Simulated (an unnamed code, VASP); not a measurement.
**Cross-check of RbCl between VASP and the unnamed code**

One calculation is typed for both programs; each brings its own data sets. How far apart do they land? The cell is taken from a series of runs on this material, whose earlier steps may have relaxed, scaled, displaced or heated it; both programs get it as it stands.

Main program and level: unnamed code; plane waves, with VASP 6.6.1 beside it; HF with an exact-exchange share of 1.

### Step 1. The structure

It takes space group Fm-3m (No. 225, cubic). The conventional cell has a = 6.579 Å, b = 6.579 Å, c = 6.579 Å, α = 90.00°, β = 90.00°, γ = 90.00°. Rb has 6 Cl at 3.29 Å nearest. Nearest to Cl lie 6 Rb at 3.29 Å. Farther neighbours and most contacts between anions are not listed.

### Step 2. VASP: single point, HF with an exact-exchange share of 1

A single point takes one fixed geometry, so differences don't come from the geometry; what else differs is listed under the comparison.

Lines of VASP's logs that name or quote its potential files are left out.

The run reads the wave functions of an earlier VASP run, which isn't shown here.

INCAR

```
SYSTEM = RbCl
PREC = Accurate
ENCUT = 400
EDIFF = 1E-06
NELM = 100
ISMEAR = 0
SIGMA = 0.01
LREAL = .FALSE.
ALGO = Normal
LHFCALC = .TRUE.
AEXX = 1
GGA = PE
ALDAC = 0
AGGAC = 0
LASPH = .TRUE.
NBANDS = 14
PRECFOCK = Fast
LORBIT = 11
LWAVE = .FALSE.
LCHARG = .FALSE.
KPAR = 8
ISIF = 2
```

POSCAR

```
RbCl
1.0
    0.0000000000      3.2895000000      3.2895000000
    3.2895000000      0.0000000000      3.2895000000
    3.2895000000      3.2895000000      0.0000000000
Rb Cl
1 1
Direct
    0.0000000000      0.0000000000      0.0000000000
    0.5000000000      0.5000000000      0.5000000000
```

KPOINTS

```
Automatic mesh
0
Gamma
4 4 4
0 0 0
```

PAW data sets: Rb_sv and Cl (PBE family, release 64).

The run is started by

```sh
> mpirun -np 8 vasp_std
```

Numbers of over 12 decimals in the logs are rounded to 6 here.

Log:

```text
[banner, memory and clock lines left out]
running    8 mpi-ranks, on    1 nodes
 distrk:  each k-point on    1 cores,    8 groups
 distr:  one band on    1 cores,    1 groups

 POSCAR found type information on POSCAR RbCl
 POSCAR found :  2 types and       2 ions
|                                                                             |
|           W    W    AA    RRRRR   N    N  II  N    N   GGGG   !!!           |
|           W    W   A  A   R    R  NN   N  II  NN   N  G    G  !!!           |
|           W    W  A    A  R    R  N N  N  II  N N  N  G       !!!           |
|           W WW W  AAAAAA  RRRRR   N  N N  II  N  N N  G  GGG   !            |
|           WW  WW  A    A  R   R   N   NN  II  N   NN  G    G                |
|           W    W  A    A  R    R  N    N  II  N    N   GGGG   !!!           |
|                                                                             |
|     For optimal performance we recommend to set                             |
|       NCORE = 2 up to number-of-cores-per-socket                            |
|     NCORE specifies how many cores store one orbital (NPAR=cpu/NCORE).      |
|     This setting can greatly improve the performance of VASP for DFT.       |
|     The default, NCORE=1 might be grossly inefficient on modern             |
|     multi-core architectures or massively parallel machines. Do your        |
|     Unfortunately you need to use the default for GW and RPA                |
|     calculations (for HF NCORE is supported but not extensively tested      |
|     yet).                                                                   |
|                                                                             |

 LDA part: xc-table for (Slater+PW92), standard interpolation
 found WAVECAR, reading the header
 POSCAR, INCAR and KPOINTS ok, starting setup
 FFT: planning ... GRIDC
 FFT: planning ... GRID_SOFT
 FFT: planning ... GRID
 reading WAVECAR
 the WAVECAR file was read successfully
 initial charge from wavefunction
 entering main loop
       N       E                     dE             d eps       ncg     rms          rms(c)
DAV:   1    -0.120794177121E+02   -0.12079E+02   -0.19464E+00   224   0.143E+01    0.266E+00
DAV:   2    -0.121470567192E+02   -0.67639E-01   -0.16138E-01   290   0.298E+00    0.201E+00
DAV:   3    -0.121514236060E+02   -0.43669E-02   -0.20468E-02   306   0.778E-01    0.119E+00
DAV:   4    -0.121504810427E+02    0.94256E-03   -0.18714E-03   308   0.277E-01    0.670E-01
DAV:   5    -0.121497265993E+02    0.75444E-03   -0.43264E-04   230   0.179E-01    0.374E-01
DAV:   6    -0.121494171179E+02    0.30948E-03   -0.20323E-04   254   0.130E-01    0.212E-01
DAV:   7    -0.121493317981E+02    0.85320E-04   -0.12219E-04   230   0.935E-02    0.122E-01
DAV:   8    -0.121493165537E+02    0.15244E-04   -0.59023E-05   230   0.596E-02    0.718E-02
DAV:   9    -0.121493124688E+02    0.40849E-05   -0.18975E-05   230   0.337E-02    0.439E-02
DAV:  10    -0.121493091593E+02    0.33095E-05   -0.49525E-06   230   0.181E-02    0.276E-02
DAV:  11    -0.121493074661E+02    0.16932E-05   -0.23885E-06   236   0.114E-02    0.179E-02
DAV:  12    -0.121493070452E+02    0.42089E-06   -0.13883E-06   224   0.796E-03
   1 F= -.12149307E+02 E0= -.12149307E+02  d E =-.981181E-26
```

Parts of OUTCAR (step 2):

```text
ion  position               nearest neighbor table
   1  0.000  0.000  0.000-   2 3.29   2 3.29   2 3.29   2 3.29   2 3.29   2 3.29
   2  0.500  0.500  0.500-   1 3.29   1 3.29   1 3.29   1 3.29   1 3.29   1 3.29

  LATTYP: Found a face centered cubic cell.
 ALAT       =     6.5790000000

 Subroutine GETGRP returns: Found 48 space group operations
 (whereof 48 operations were pure point group operations)

The static configuration has the point symmetry O_h .

 Found      8 irreducible k-points:

   k-points           NKPTS =      8   k-points in BZ     NKDIM =     64   number of bands    NBANDS=     14

   dimension x,y,z NGX =    30 NGY =   30 NGZ =   30
   dimension x,y,z NGXF=    60 NGYF=   60 NGZF=   60

   ENCUT  =  400.0 eV  29.40 Ry    5.42 a.u.   7.59  7.59  7.59*2*pi/ulx,y,z

   NELECT =      16.0000    total number of electrons

 k-points in reciprocal lattice and weights: Automatic mesh
   0.00000000  0.00000000  0.00000000       0.016
   0.25000000  0.00000000  0.00000000       0.125
   0.50000000  0.00000000  0.00000000       0.062
   0.25000000  0.25000000  0.00000000       0.094
   0.50000000  0.25000000  0.00000000       0.375
  -0.25000000  0.25000000  0.00000000       0.188
   0.50000000  0.50000000  0.00000000       0.047
  -0.25000000  0.50000000  0.25000000       0.094

  exchange ACFDT corr.  =         0.00000000  see jH, gK, PRB 81, 115126

 average (electrostatic) potential at core
       1 -18.2191       2 -75.7687

 E-fermi :  -6.2761

 k-point     1 :       0.0000    0.0000    0.0000
  band No.  band energies     occupation
    ...
      4     -15.6852      2.00000
      5     -15.6852      2.00000
      6      -6.3479      2.00000
      7      -6.3479      2.00000
      8      -6.3479      2.00000
      9       6.8228      0.00000
     10      10.3299      0.00000
     11      10.3299      0.00000
     12      10.3299      0.00000
     13      11.8314      0.00000
    ...

 k-point     2 :       0.2500    0.0000    0.0000
  band No.  band energies     occupation
    ...
      4     -15.6828      2.00000
      5     -15.6602      2.00000
      6      -6.8786      2.00000
      7      -6.5554      2.00000
      8      -6.5554      2.00000
      9       8.1850      0.00000
     10       9.8349      0.00000
     11      11.2349      0.00000
     12      11.2349      0.00000
     13      12.8583      0.00000
    ...

 k-point     3 :       0.5000    0.0000    0.0000
  band No.  band energies     occupation
    ...
      4     -15.6802      2.00000
      5     -15.6352      2.00000
      6      -7.3493      2.00000
      7      -6.7544      2.00000
      8      -6.7544      2.00000
      9       9.5466      0.00000
     10      10.1783      0.00000
     11      13.1333      0.00000
     12      13.1333      0.00000
     13      13.8767      0.00000
    ...

  Total        0.9990545      0.9990545      0.9990545      0.0000000      0.0000000     -0.0000000
  in kB       22.4843363     22.4843363     22.4843363      0.0000000      0.0000000     -0.0000000
  external PRESSURE =      22.4843363 kB  Pullay stress =       0.0000000 kB

  energy-cutoff  :      400.00
  volume of cell :       71.19
      direct lattice vectors                 reciprocal lattice vectors
     0.000000000  3.289500000  3.289500000    -0.151998784  0.151998784  0.151998784
     3.289500000  0.000000000  3.289500000     0.151998784 -0.151998784  0.151998784
     3.289500000  3.289500000  0.000000000     0.151998784  0.151998784 -0.151998784

 POSITION                                       TOTAL-FORCE (eV/Angst)
 -----------------------------------------------------------------------------------
      0.00000      0.00000      0.00000         0.000000      0.000000      0.000000
      3.28950      3.28950      3.28950         0.000000      0.000000      0.000000
 -----------------------------------------------------------------------------------
    total drift:                                0.000000      0.000000     -0.000000

  FREE ENERGIE OF THE ION-ELECTRON SYSTEM (eV)
  ---------------------------------------------------
  free  energy   TOTEN  =       -12.1493070452 eV

  energy  without entropy=      -12.1493070452  energy(sigma->0) =      -12.14930705

 total charge
# of ion       s       p       d       tot
------------------------------------------
    1        1.945   5.592   0.011   7.547
    2        1.577   3.622   0.000   5.199
--------------------------------------------------
tot          3.522   9.214   0.011  12.746

[... 3 further parts left out ...]
```

The run ends at a pressure of 2.25 GPa.

(Continued in part 2 of 2.)

[Lines on the potential files, build, host, timing and source positions are cut from VASP's logs without a mark.]

[Logs are printed without paths, hosts, clocks, repeated set-up lines and the standing remarks that a program may print on its own settings, such as how far it seeks lower states.]

[Hosts, paths, dates, database ids (printed as entryN), source tags and the programs' standing remarks are cut or masked in the printed files.]

[VASP runs that did not converge can be left out without a line of their own.]
